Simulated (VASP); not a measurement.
# MnSe (Fm-3m) in VASP: further runs, part 2 of 2

VASP 6.6.1. Earlier steps stand in the parts before.

## Step 3: Single point, PBEsol, collinear spin, ferromagnetic start (18.59 Å³/atom)

This run uses another cell than the first one, of 18.59 Å³/atom.

The input, INCAR:

```
SYSTEM = MnSe
PREC     = Accurate       ! precision mode
ENCUT    = 520            ! plane-wave cutoff, eV
EDIFF    = 1E-7           ! SCF threshold, eV
ISMEAR   = 0              ! smearing method
SIGMA    = 0.1            ! smearing width, eV
LREAL    = .FALSE.        ! projectors in reciprocal space
LASPH    = .TRUE.         ! aspherical terms in the spheres
NELM     = 150            ! most SCF steps
ALGO     = Normal         ! electronic algorithm
ISIF     = 2              ! what is computed and relaxed
LWAVE    = .FALSE.        ! write WAVECAR
LCHARG   = .FALSE.        ! write CHGCAR
ISPIN    = 2              ! spin polarisation
MAGMOM   = 4.38 0         ! initial moments
LORBIT   = 11             ! projections on sites
LMAXMIX  = 4              ! l up to which the mixer works
GGA      = PS             ! functional
NBANDS   = 20             ! bands
```

The input, KPOINTS:

```
Automatic mesh
0
G
  14 14 14
  0 0 0
```

The input, POSCAR:

```
MnSe
1.0
    0.0000000000      2.6489663881      2.6489663881
    2.6489663881      0.0000000000      2.6489663881
    2.6489663881      2.6489663881      0.0000000000
Mn Se
1 1
Direct
    0.0000000000      0.0000000000      0.0000000000
    0.5000000000      0.5000000000      0.5000000000
```

Potentials or basis: VASP PAW PBE potentials, release 64 (Mn_pv, Se).

Launch:

```bash
> cat potpaw_PBE.64/Mn_pv/POTCAR potpaw_PBE.64/Se/POTCAR > POTCAR
> mpirun -np 1 vasp_std > vasp.out
```

OUTCAR:

```text
SYSTEM = MnSe
   PREC = Accurate
   ENCUT = 520
   EDIFF = 1E-7
   ISMEAR = 0
   LREAL = .FALSE.
   LASPH = .TRUE.
   NELM = 150
   ISIF = 2
   ISPIN = 2
   LORBIT = 11
   GGA = PS

 ion  position               nearest neighbor table
   1  0.000  0.000  0.000-   2 2.65   2 2.65   2 2.65   2 2.65   2 2.65   2 2.65
   2  0.500  0.500  0.500-   1 2.65   1 2.65   1 2.65   1 2.65   1 2.65   1 2.65

  LATTYP: Found a face centered cubic cell.
 ALAT       =     5.2979327762

  Lattice vectors:

 A1 = (   0.0000000000,   2.6489663881,   2.6489663881)
 A2 = (   2.6489663881,   0.0000000000,   2.6489663881)
 A3 = (   2.6489663881,   2.6489663881,   0.0000000000)

Analysis of symmetry for initial positions (statically):
=====================================================================
 Subroutine PRICEL returns:
 Original cell was already a primitive cell.

 Routine SETGRP: Setting up the symmetry group for a
 face centered cubic supercell.

 Subroutine GETGRP returns: Found 48 space group operations
 (whereof 48 operations were pure point group operations)
 out of a pool of 48 trial point group operations.

The static configuration has the point symmetry O_h .

Analysis of symmetry for dynamics (positions and initial velocities):
=====================================================================
 Subroutine PRICEL returns:
 Original cell was already a primitive cell.

 Routine SETGRP: Setting up the symmetry group for a
 face centered cubic supercell.

 Subroutine GETGRP returns: Found 48 space group operations
 (whereof 48 operations were pure point group operations)
 out of a pool of 48 trial point group operations.

The dynamic configuration has the point symmetry O_h .

Analysis of structural, dynamic, and magnetic symmetry:
=====================================================================
 Subroutine PRICEL returns:
 Original cell was already a primitive cell.

 Routine SETGRP: Setting up the symmetry group for a
 face centered cubic supercell.

 Subroutine GETGRP returns: Found 48 space group operations
 (whereof 48 operations were pure point group operations)
 out of a pool of 48 trial point group operations.

[... 140 lines left out ...]
 Free energy of the ion-electron system (eV)
  ---------------------------------------------------
  ext. energy  EPLUGINS =         0.00000000
  ---------------------------------------------------
  free energy    TOTEN  =       -14.04946436 eV

  energy without entropy =      -14.04480307  energy(sigma->0) =      -14.04713371

 E-fermi :   6.3936     XC(G=0): -10.9068

 val. band max:        6.3909615283   @ k =   0.2143   0.1429   0.0714
 cond. band min:       6.4101598378   @ k =   0.5000   0.3571   0.1429
 fundamental gap:      0.0191983095
 Fermi energy:         6.3935762729

 spin component 1

 k-point     1 :       0.0000    0.0000    0.0000
  band No.  band energies     occupation
      1     -44.1007      1.00000
      2     -44.1007      1.00000
      3     -44.1007      1.00000
      4      -8.6974      1.00000
      5       2.9831      1.00000
      6       2.9831      1.00000
[... 541 lines left out ...]
     19      18.4895      0.00000
     20      21.6918      0.00000

 [... further k-points ...]

 spin component 2

 k-point     1 :       0.0000    0.0000    0.0000
  band No.  band energies     occupation
      1     -39.8570      1.00000
      2     -39.8569      1.00000
      3     -39.8569      1.00000
      4      -8.4595      1.00000
      5       5.0455      1.00000
      6       5.0455      1.00000
[... 541 lines left out ...]
     19      19.4290      0.00000
     20      22.2681      0.00000

 [... further k-points ...]
[... 5 lines left out ...]
  --------------------------------------------------------------------------------------
  -------------------------------------------------------------------------------------
  Total       -0.4215079     -0.4215079     -0.4215079      0.0000000     -0.0000000      0.0000000
  in kB      -18.1659010    -18.1659010    -18.1659010      0.0000000     -0.0000000      0.0000000
  external PRESSURE =     -18.1659010 kB  Pullay stress =       0.0000000 kB

 VOLUME and BASIS-vectors are now :
 -----------------------------------------------------------------------------
  energy-cutoff  :      520.00
  volume of cell :       37.18
      direct lattice vectors                 reciprocal lattice vectors
     0.000000000  2.648966388  2.648966388    -0.188752867  0.188752867  0.188752867
     2.648966388  0.000000000  2.648966388     0.188752867 -0.188752867  0.188752867
     2.648966388  2.648966388  0.000000000     0.188752867  0.188752867 -0.188752867

 POSITION                                       TOTAL-FORCE (eV/Angst)
 -----------------------------------------------------------------------------------
      0.00000      0.00000      0.00000        -0.000000      0.000000     -0.000000
      2.64897      2.64897      2.64897         0.000000     -0.000000      0.000000
 -----------------------------------------------------------------------------------
    total drift:                               -0.000000      0.000000      0.000000

  FREE ENERGIE OF THE ION-ELECTRON SYSTEM (eV)
  ---------------------------------------------------
  free  energy   TOTEN  =       -14.0494643551 eV

  energy  without entropy=      -14.0448030659  energy(sigma->0) =      -14.04713371

 total charge

# of ion       s       p       d       tot
------------------------------------------
    1        0.235   6.180   4.975  11.390
    2        1.449   2.391   0.045   3.885
--------------------------------------------------
tot          1.685   8.571   5.020  15.275

 magnetization (x)

# of ion       s       p       d       tot
------------------------------------------
    1        0.056   0.044   3.961   4.061
    2        0.024   0.031   0.017   0.073
--------------------------------------------------
tot          0.080   0.076   3.978   4.134
```

OSZICAR:

```text
N       E                     dE             d eps       ncg     rms          rms(c)
DAV:   1     0.151176484463E+03    0.15118E+03   -0.10082E+04  8344   0.966E+02
DAV:   2    -0.761872496286E+01   -0.15880E+03   -0.14960E+03  8728   0.280E+02
DAV:   3    -0.149831653049E+02   -0.73644E+01   -0.72830E+01  9852   0.654E+01
DAV:   4    -0.150575094593E+02   -0.74344E-01   -0.74312E-01  9248   0.669E+00
DAV:   5    -0.150583905439E+02   -0.88108E-03   -0.88107E-03  9372   0.744E-01    0.978E+00
DAV:   6    -0.141433906262E+02    0.91500E+00   -0.48589E+00  9172   0.272E+01    0.894E+00
DAV:   7    -0.140558157340E+02    0.87575E-01   -0.67350E-01  9056   0.117E+01    0.476E+00
DAV:   8    -0.140542785159E+02    0.15372E-02   -0.21359E-02  9156   0.115E+00    0.260E+00
DAV:   9    -0.140480607234E+02    0.62178E-02   -0.98377E-03  9556   0.104E+00    0.419E-01
DAV:  10    -0.140494217286E+02   -0.13610E-02   -0.31073E-03  8828   0.549E-01    0.133E-01
DAV:  11    -0.140494488330E+02   -0.27104E-04   -0.30928E-04  9288   0.111E-01    0.658E-02
DAV:  12    -0.140494602561E+02   -0.11423E-04   -0.42471E-05  9160   0.516E-02    0.355E-02
DAV:  13    -0.140494629760E+02   -0.27199E-05   -0.30520E-06  9088   0.174E-02    0.217E-02
DAV:  14    -0.140494642498E+02   -0.12739E-05   -0.14583E-06  8844   0.122E-02    0.359E-03
DAV:  15    -0.140494643788E+02   -0.12897E-06   -0.20888E-07  9004   0.297E-03    0.117E-03
DAV:  16    -0.140494643551E+02    0.23756E-07   -0.16442E-08  4476   0.151E-03
   1 F= -.14049464E+02 E0= -.14047134E+02  d E =-.466129E-02  mag=     4.4464
```

Run time: 2 min. Hardware: 1 thread of Intel Xeon 6975P-C (Granite Rapids), shared host; peak memory 0.26 GiB.

What came out:

```yaml
Free_energy: -14.0495 eV
Pressure: -1.8 GPa
Net_moment: 4.45 μB per cell
Site_moments: Mn +4.06; Se +0.07 μB
Valence_electrons_inside_the_program's_atomic_spheres: Mn 11.39; Se 3.88
```

Caveat: the PAW data sets were made with another functional, which shifts forces and pressure a little; a cell with one magnetic atom can't hold antiferromagnetic order, which such compounds often take; semilocal functionals often make such compounds metallic where correlation or magnetic order opens a gap, which also shifts bond lengths. With open d or f shells a metallic result of PBEsol can be an artefact of self-interaction; +U or a hybrid may open a gap.

## Step 4: Single point, PBEsol, collinear spin, ferromagnetic start (19.13 Å³/atom)

This run uses another cell than the first one, of 19.13 Å³/atom.

The input, INCAR:

```
SYSTEM = MnSe
ALGO = Normal
EDIFF = 1E-6
ENCUT = 520
GGA = PS
ISIF = 2
ISMEAR = 0
ISPIN = 2
LASPH = .True.
LCHARG = .True.
LELF = .True.
LMAXMIX = 4
LORBIT = 11
LREAL = .False.
LVHAR = .True.
LWAVE = .False.
MAGMOM = 4.38 0
NBANDS = 20
NELM = 150
PREC = Accurate
SIGMA = 0.1
```

The input, KPOINTS:

```
k-points
0
Gamma
  14 14 14
  0 0 0
```

The input, POSCAR:

```
MnSe
1.0
    0.0000000000      2.6744387814      2.6744387814
    2.6744387814      0.0000000000      2.6744387814
    2.6744387814      2.6744387814      0.0000000000
Mn Se
1 1
Direct
    0.0000000000      0.0000000000      0.0000000000
    0.5000000000      0.5000000000      0.5000000000
```

Potentials or basis: VASP PAW PBE potentials, release 64 (Mn_pv, Se).

Launch:

```bash
> cat potpaw_PBE.64/Mn_pv/POTCAR potpaw_PBE.64/Se/POTCAR > POTCAR
> mpirun -np 1 vasp_std > vasp.out
```

OUTCAR:

```text
SYSTEM = MnSe
   EDIFF = 1E-6
   ENCUT = 520
   GGA = PS
   ISIF = 2
   ISMEAR = 0
   ISPIN = 2
   LASPH = .True.
   LORBIT = 11
   LREAL = .False.
   NELM = 150
   PREC = Accurate

 ion  position               nearest neighbor table
   1  0.000  0.000  0.000-   2 2.67   2 2.67   2 2.67   2 2.67   2 2.67   2 2.67
   2  0.500  0.500  0.500-   1 2.67   1 2.67   1 2.67   1 2.67   1 2.67   1 2.67

  LATTYP: Found a face centered cubic cell.
 ALAT       =     5.3488775628

  Lattice vectors:

 A1 = (   0.0000000000,   2.6744387814,   2.6744387814)
 A2 = (   2.6744387814,   0.0000000000,   2.6744387814)
 A3 = (   2.6744387814,   2.6744387814,   0.0000000000)
[... 1317 lines left out ...]

 VOLUME and BASIS-vectors are now :
 -----------------------------------------------------------------------------
  energy-cutoff  :      520.00
  volume of cell :       38.26
      direct lattice vectors                 reciprocal lattice vectors
     0.000000000  2.674438781  2.674438781    -0.186955111  0.186955111  0.186955111
     2.674438781  0.000000000  2.674438781     0.186955111 -0.186955111  0.186955111
     2.674438781  2.674438781  0.000000000     0.186955111  0.186955111 -0.186955111

 POSITION                                       TOTAL-FORCE (eV/Angst)
 -----------------------------------------------------------------------------------
      0.00000      0.00000      0.00000        -0.000000      0.000000      0.000000
      2.67444      2.67444      2.67444         0.000000     -0.000000     -0.000000
 -----------------------------------------------------------------------------------
    total drift:                               -0.000000      0.000000      0.000000

  FREE ENERGIE OF THE ION-ELECTRON SYSTEM (eV)
  ---------------------------------------------------
  free  energy   TOTEN  =       -14.0317439520 eV

  energy  without entropy=      -14.0259044900  energy(sigma->0) =      -14.02882422

 total charge

# of ion       s       p       d       tot
------------------------------------------
    1        0.230   6.171   4.959  11.361
    2        1.449   2.383   0.040   3.872
--------------------------------------------------
tot          1.679   8.554   5.000  15.233

 magnetization (x)

# of ion       s       p       d       tot
------------------------------------------
    1        0.055   0.043   4.017   4.115
    2        0.024   0.037   0.016   0.077
--------------------------------------------------
tot          0.079   0.080   4.033   4.192
```

Run time: 1.7 min. Hardware: 1 thread of Intel Xeon 6975P-C (Granite Rapids), shared host; peak memory 0.25 GiB.

What came out:

```yaml
Free_energy: -14.0317 eV
Pressure: -3.4 GPa
Net_moment: 4.52 μB per cell
Site_moments: Mn +4.12; Se +0.08 μB
Valence_electrons_inside_the_program's_atomic_spheres: Mn 11.36; Se 3.87
```

Caveat: the cell stands under tension; the PAW data sets were made with another functional, which shifts forces and pressure a little; a cell with one magnetic atom can't hold antiferromagnetic order, which such compounds often take; semilocal functionals often make such compounds metallic where correlation or magnetic order opens a gap, which also shifts bond lengths.

## Step 5: Summary

| cell | gap on the mesh (eV) | pressure (GPa) | moment (μB) |
| --- | --- | --- | --- |
| a = 3.709 Å, angles 60.0°, 2 atoms | none | 0.2 | 4.39 |
| a = 3.746 Å, angles 60.0°, 2 atoms | none | -1.8 | 4.45 |
| a = 3.782 Å, angles 60.0°, 2 atoms | none | -3.4 | 4.52 |

Alike in all rows: task single point; level PBEsol; potentials or basis VASP PAW PBE potentials, release 64 (Mn_pv, Se); spin collinear, ferromagnetic start; k mesh 14 × 14 × 14; cutoff (eV) 520; smearing gaussian 0.1 eV.

Caveats: the PAW data sets were made with another functional, which shifts forces and pressure a little; a cell with one magnetic atom can't hold antiferromagnetic order, which such compounds often take; semilocal functionals often make such compounds metallic where correlation or magnetic order opens a gap, which also shifts bond lengths; the cell stands under tension (at least some runs).

Absolute energies hang on the potentials; compare differences alone.
